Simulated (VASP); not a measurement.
# Sr2NiWO6: the band gap up a ladder of functionals, part 6 of 6

Wanted: bands and gap of Sr2NiWO6 from one functional after another. The start is a cell from a database of measured crystal structures.

VASP 6.6.1, plane waves and PAW; the level of theory is named at each step.

Still holding for the runs below: The cell holds one magnetic atom, so no antiferromagnetic order fits into it.

So far, least gap on mesh and path (eV): step 2 (bands, level LDA, k 4×4×4) 0.355; step 4 (bands, level r2SCAN, k 4×4×4) 2.12; step 6 (bands, level AM05, k 4×4×4) 0.540; step 7 (bands, level LAK, k 4×4×4) 2.41; step 10 (bands, level PBEsol + SOC) 0.688.

## 11. Bands with TB-mBJ + SOC

This step: TB-mBJ, spin-orbit coupling, spin-polarised from a ferromagnetic start; plane waves and PAW (Sr_sv, Ni, W, O) (VASP 6.6.1).

File INCAR:

```
SYSTEM = Sr2NiWO6
PREC = Accurate
ENCUT = 520
EDIFF = 1E-06
NELM = 150
ISMEAR = 0
SIGMA = 0.02
LREAL = .FALSE.
ALGO = Normal
METAGGA = MBJ
LASPH = .TRUE.
LNONCOLLINEAR = .TRUE.
MAGMOM = 0 0 0 0 0 0 0.577 0.577 0.577 0 0 0 0 0 0 0 0 0 0 0 0 0 0 0 0 0 0 0 0 0
NBANDS = 92
GGA_COMPAT = .FALSE.
LSORBIT = .TRUE.
LORBMOM = .TRUE.
ISYM = -1
LMAXMIX = 4
LORBIT = 11
LWAVE = .FALSE.
LCHARG = .FALSE.
KPAR = 8
```

File POSCAR:

```
Sr2NiWO6
1.0
   -2.7785500000      2.7785500000      3.9565500000
    2.7785500000     -2.7785500000      3.9565500000
    2.7785500000      2.7785500000     -3.9565500000
Sr Ni W O
2 1 1 6
Direct
    0.7500000000      0.2500000000      0.5000000000
    0.2500000000      0.7500000000      0.5000000000
    0.0000000000      0.0000000000      0.0000000000
    0.5000000000      0.5000000000      0.0000000000
    0.2270000000      0.2890000000      0.5160000000
    0.2890000000      0.7730000000      0.0620000000
    0.7730000000      0.7110000000      0.4840000000
    0.7110000000      0.2270000000      0.9380000000
    0.2550000000      0.2550000000      0.0000000000
    0.7450000000      0.7450000000      0.0000000000
```

File KPOINTS:

```
Automatic mesh
0
Gamma
5 5 5
0 0 0
```

File KPOINTS_OPT:

```
Line mode
12
Line-mode
Reciprocal
  0.00000000   0.00000000   0.00000000 GAMMA
  0.00000000   0.00000000   0.50000000 X

  0.00000000   0.00000000   0.50000000 X
 -0.24658867   0.24658867   0.50000000 Y

 -0.24658867   0.24658867   0.50000000 Y
 -0.37329434   0.37329434   0.37329434 S

 -0.37329434   0.37329434   0.37329434 S
  0.00000000   0.00000000   0.00000000 GAMMA

  0.00000000   0.00000000   0.00000000 GAMMA
  0.50000000   0.50000000  -0.50000000 Z

  0.50000000   0.50000000  -0.50000000 Z
  0.37329434   0.62670566  -0.37329434 S1

  0.37329434   0.62670566  -0.37329434 S1
  0.00000000   0.50000000   0.00000000 N

  0.00000000   0.50000000   0.00000000 N
  0.25000000   0.25000000   0.25000000 P

  0.25000000   0.25000000   0.25000000 P
  0.50000000   0.50000000  -0.24658867 Y1

  0.50000000   0.50000000  -0.24658867 Y1
  0.50000000   0.50000000  -0.50000000 Z

  0.00000000   0.00000000   0.50000000 X
  0.25000000   0.25000000   0.25000000 P
```

The projector-augmented-wave data sets are Sr_sv, Ni, W and O (PBE family, release 64).

Command:

```console
> mpirun -np 8 vasp_ncl
```

The log of the run:

```text
[... set-up lines as in an earlier step ...]
 entering main loop
       N       E                     dE             d eps       ncg     rms          rms(c)
DAV:   1     0.210451984496E+04    0.21045E+04   -0.33789E+04 23000   0.161E+03
DAV:   2     0.134636234899E+04   -0.75816E+03   -0.69675E+03 24464   0.454E+02
DAV:   3     0.123580451680E+04   -0.11056E+03   -0.10614E+03 27652   0.179E+02
DAV:   4     0.122828120078E+04   -0.75233E+01   -0.69263E+01 33280   0.432E+01
[...]
DAV:  62     0.126276039379E+04    0.24654E-04   -0.41154E-09 12176   0.604E-04    0.340E-04
DAV:  63     0.126276038924E+04   -0.45510E-05   -0.22378E-09 12172   0.450E-04    0.353E-04
DAV:  64     0.126276039023E+04    0.98966E-06   -0.12176E-09 12172   0.259E-04
   1 F= 0.12627604E+04 E0= 0.12627604E+04  d E =-.609619E-46  mag=     1.5238     1.1926     0.4979
 Start KPOINTS_OPT (optional k-point list driver)
k-point batch [1-125\132]
       N       E                     dE             ncg
DAV:   1     0.611932118199E+05   -0.12580E+06    23000
DAV:   2    -0.288666141088E+05   -0.90060E+05    24904
DAV:   3    -0.410941823454E+05   -0.12228E+05    27804
DAV:   4    -0.417364486477E+05   -0.64227E+03    28960
[...]
DAV:  10    -0.417911547911E+05   -0.10996E-04    19212
DAV:  11    -0.417911547925E+05   -0.13725E-05    16344
DAV:  12    -0.417911547930E+05   -0.49211E-06    15916
k-point batch [126-132\132]
       N       E                     dE             ncg
DAV:   1     0.189070077554E+06   -0.94126E+04     1288
DAV:   2     0.184019325276E+06   -0.50508E+04     1400
DAV:   3     0.183340471834E+06   -0.67885E+03     1524
DAV:   4     0.183303852968E+06   -0.36619E+02     1672
[...]
DAV:   8     0.183300923018E+06   -0.66186E-04     1896
DAV:   9     0.183300923014E+06   -0.37845E-05     1720
DAV:  10     0.183300923014E+06   -0.12931E-06     1032
```

Wall time 36 min (8 MPI ranks of Intel Xeon 6975P-C (Granite Rapids), shared host); peak memory 25 GiB; 4.8 h of CPU time.

OUTCAR, selected parts (step 11):

```text
  Total     -107.2727562   -107.2740800   -108.3735751      0.0024210     -0.0002950     -0.0005631
  in kB    -1406.6528792  -1406.6702377  -1421.0877646      0.0317463     -0.0038688     -0.0073838
  external PRESSURE =   -1411.4702939 kB  Pullay stress =       0.0000000 kB

 POSITION                                       TOTAL-FORCE (eV/Angst)
 -----------------------------------------------------------------------------------
     -0.00000      2.77855      1.97828         0.000260     -0.000284      0.000012
      2.77855     -0.00000      1.97828         0.000263     -0.000286     -0.000012
      0.00000      0.00000      0.00000        -0.004303      0.005165      0.000002
      0.00000      0.00000      3.95655        -0.000701      0.000367      0.000000
      1.60600      1.26146      0.00000         0.137754     -0.521468      0.000007
      1.51709     -1.17255      3.95655         0.523730      0.134622     -0.000011
      1.17255      1.51709      3.95655        -0.137121      0.520893     -0.000007
      1.26146      3.95110     -0.00000        -0.520452     -0.138395      0.000011
      0.00000      0.00000      2.01784         0.000276     -0.000300      0.393688
      0.00000      0.00000      5.89526         0.000295     -0.000312     -0.393690
 -----------------------------------------------------------------------------------
    total drift:                               -0.002274      0.002593      0.000001

  FREE ENERGIE OF THE ION-ELECTRON SYSTEM (eV)
  ---------------------------------------------------
  free  energy   TOTEN  =      1262.7603902286 eV

  energy  without entropy=     1262.7603902286  energy(sigma->0) =     1262.76039023

 magnetization (x)
# of ion       s       p       d       tot
------------------------------------------
    1       -0.000   0.000  -0.001  -0.001
    2       -0.000   0.000  -0.001  -0.001
    3        0.004   0.001   1.363   1.368
    4        0.005   0.013   0.017   0.035
    5        0.004   0.020   0.000   0.024
    6        0.004   0.020   0.000   0.024
    7        0.004   0.020   0.000   0.024
    8        0.004   0.020   0.000   0.024
    9        0.004   0.020   0.000   0.024
   10        0.004   0.020   0.000   0.024
--------------------------------------------------
tot          0.031   0.135   1.378   1.544

 magnetization (y)
# of ion       s       p       d       tot
------------------------------------------
    1       -0.000   0.000  -0.001  -0.001
    2       -0.000   0.000  -0.001  -0.001
    3        0.003   0.001   1.066   1.070
    4        0.004   0.010   0.015   0.029
    5        0.003   0.016   0.000   0.019
    6        0.003   0.016   0.000   0.019
    7        0.003   0.016   0.000   0.019
    8        0.003   0.016   0.000   0.019
    9        0.003   0.016   0.000   0.019
   10        0.003   0.016   0.000   0.019
--------------------------------------------------
tot          0.024   0.106   1.078   1.208

 magnetization (z)
# of ion       s       p       d       tot
------------------------------------------
    1       -0.000   0.000  -0.000  -0.000
    2       -0.000   0.000  -0.000  -0.000
    3        0.001   0.000   0.445   0.447
    4        0.002   0.004   0.006   0.012
    5        0.001   0.007   0.000   0.008
    6        0.001   0.007   0.000   0.008
    7        0.001   0.007   0.000   0.008
    8        0.001   0.007   0.000   0.008
    9        0.001   0.007   0.000   0.008
   10        0.001   0.007   0.000   0.008
--------------------------------------------------
tot          0.010   0.044   0.450   0.504

[... 2 parts as in an earlier step ...]

[... 1 further part left out ...]
[key lines of the parts left out:]
E-fermi :   5.0638
```

The electronic bands at the labelled points (eV, zero at the valence-band top; v1 is the highest filled band, c1 the lowest empty one):

```csv
point,v4,v3,v2,v1,c1,c2,c3,c4
Γ,-1.05,-1.01,-0.85,-0.84,3.06,3.07,3.09,3.15
0.45 of the way,-0.86,-0.61,-0.50,-0.47,3.08,3.10,3.29,3.30
X,-0.71,-0.59,-0.33,-0.25,3.07,3.10,3.59,3.60
0.45 of the way,-0.71,-0.61,-0.37,-0.26,3.11,3.14,3.55,3.56
Y,-0.61,-0.52,-0.50,-0.27,3.24,3.26,3.42,3.43
0.45 of the way,-0.67,-0.59,-0.42,-0.28,3.22,3.25,3.44,3.45
S,-0.71,-0.64,-0.35,-0.32,3.18,3.21,3.49,3.50
0.45 of the way,-0.64,-0.57,-0.54,-0.18,3.16,3.18,3.25,3.27
Γ,-1.05,-1.01,-0.85,-0.84,3.06,3.07,3.09,3.15
0.45 of the way,-0.92,-0.54,-0.51,-0.36,3.08,3.17,3.25,3.26
Z,-0.71,-0.69,-0.28,-0.26,3.06,3.15,3.61,3.62
0.45 of the way,-0.72,-0.70,-0.29,-0.27,3.09,3.17,3.58,3.59
S1,-0.71,-0.64,-0.35,-0.32,3.18,3.21,3.49,3.50
0.55 of the way,-0.48,-0.43,-0.35,-0.23,3.19,3.20,3.31,3.33
N,-0.54,-0.49,-0.13,0.00,3.11,3.12,3.25,3.27
0.45 of the way,-0.53,-0.47,-0.39,-0.20,3.18,3.19,3.33,3.34
P,-0.59,-0.51,-0.49,-0.31,3.24,3.25,3.40,3.42
0.45 of the way,-0.67,-0.57,-0.36,-0.34,3.14,3.17,3.49,3.51
Y1,-0.64,-0.52,-0.48,-0.28,3.25,3.26,3.42,3.43
0.45 of the way,-0.77,-0.68,-0.34,-0.28,3.15,3.21,3.52,3.54
Z,-0.71,-0.69,-0.28,-0.26,3.06,3.15,3.61,3.62
jump to X,-0.71,-0.59,-0.33,-0.25,3.07,3.10,3.59,3.60
0.45 of the way,-0.75,-0.59,-0.35,-0.28,3.12,3.14,3.54,3.55
P,-0.59,-0.51,-0.49,-0.31,3.24,3.25,3.40,3.42
```

Of the projections kept (Sr, Ni, W, O), the largest for each band there; the rest of the weight can lie on other orbitals:

```csv
point,v4,v3,v2,v1,c1,c2,c3,c4
Γ,O 0.79,Ni 0.78,Ni 0.53,Ni 0.58,W 0.70,W 0.70,W 0.68,W 0.71
X,Ni 0.68,Ni 0.63,Ni 0.74,Ni 0.76,W 0.77,W 0.76,W 0.69,W 0.70
Y,Ni 0.56,Ni 0.75,Ni 0.75,Ni 0.76,W 0.74,W 0.75,W 0.73,W 0.73
S,Ni 0.70,Ni 0.61,Ni 0.76,Ni 0.76,W 0.74,W 0.76,W 0.72,W 0.72
Γ,O 0.79,Ni 0.78,Ni 0.53,Ni 0.58,W 0.70,W 0.70,W 0.68,W 0.71
Z,Ni 0.68,Ni 0.69,Ni 0.75,Ni 0.76,W 0.72,W 0.77,W 0.71,W 0.71
```

The gap is 3.06 eV, indirect, from N to Z.

On this path the gap is indirect, 3.06 eV, with the valence top at N and the conduction bottom at Z. The least direct gap is 3.11 eV.

## 12. The ladder as a table

This step: ladder of functionals on one cell; plane waves and PAW (VASP 6.6.1).

No new run; the numbers come from the runs before.

A gap of 0 means none; cost is the wall time of each run, as given at its step, times its ranks, without the set-up around it; direct gaps are within one spin. Results by level, by row:

```csv
level,gap (eV),least direct gap (eV),pressure (GPa),largest site moment (μB),cost (core minutes)
LDA,0.355,0.558,-6.58,1.538,22.4
PBEsol,0.72,0.87,-1.77,1.57,21.2
r2SCAN,2.125,2.288,-0.18,1.683,51.2
AM05,0.54,0.66,-1.25,1.558,20.7
LAK,2.412,2.556,4.47,1.715,62
PBEsol + SOC,0.688,0.844,-1.84,-,130
TB-mBJ + SOC,3.056,3.113,-,-,289
```

## 13. What came out

```
gap, LDA          : 0.355 eV
gap, PBEsol       : 0.720 eV
gap, r2SCAN       : 2.12 eV
gap, AM05         : 0.540 eV
gap, LAK          : 2.41 eV
gap, PBEsol + SOC : 0.688 eV
gap, TB-mBJ + SOC : 3.06 eV
```

**Reading.** For Sr2NiWO6, without spin-orbit coupling, the functional decides between a gap of 0.355 eV (LDA) and 2.41 eV (LAK), while across these levels the cost spans a factor of 3.0. Spin-orbit coupling changes the PBEsol gap by -0.03 eV (the two runs use different meshes). All levels use one geometry, and one mesh but for spin-orbit runs, kept coarse to afford the hybrids, so no gap here is fully converged. Costs come from a shared host. Not obtained: TB-mBJ, because the run did not converge. Not obtained: HSE06, because the run hit its time limit. Only ferromagnetic starts were used, while the crystal orders antiferromagnetically, so what depends on the order belongs to another state. These are single-particle gaps of a static lattice, without excitons or temperature. The cell holds one magnetic atom, so all runs start ferromagnetic whatever order the crystal takes, and the gap depends on that order.

[Lines on the potential files, build, host, timing and source positions are cut from VASP's logs without a mark.]

[Logs are printed without paths, hosts, clocks, repeated set-up lines and the standing remarks that a program may print on its own settings, such as how far it seeks lower states.]

[Hosts, paths, dates, database ids (printed as entryN), source tags and the programs' standing remarks are cut or masked in the printed files.]

[A measured line is paired with the nearest computed mode of its activity, which favours agreement.]

[In band tables of VASP the shares of atoms and orbitals are scaled to a sum of 1 inside the atoms' spheres.]
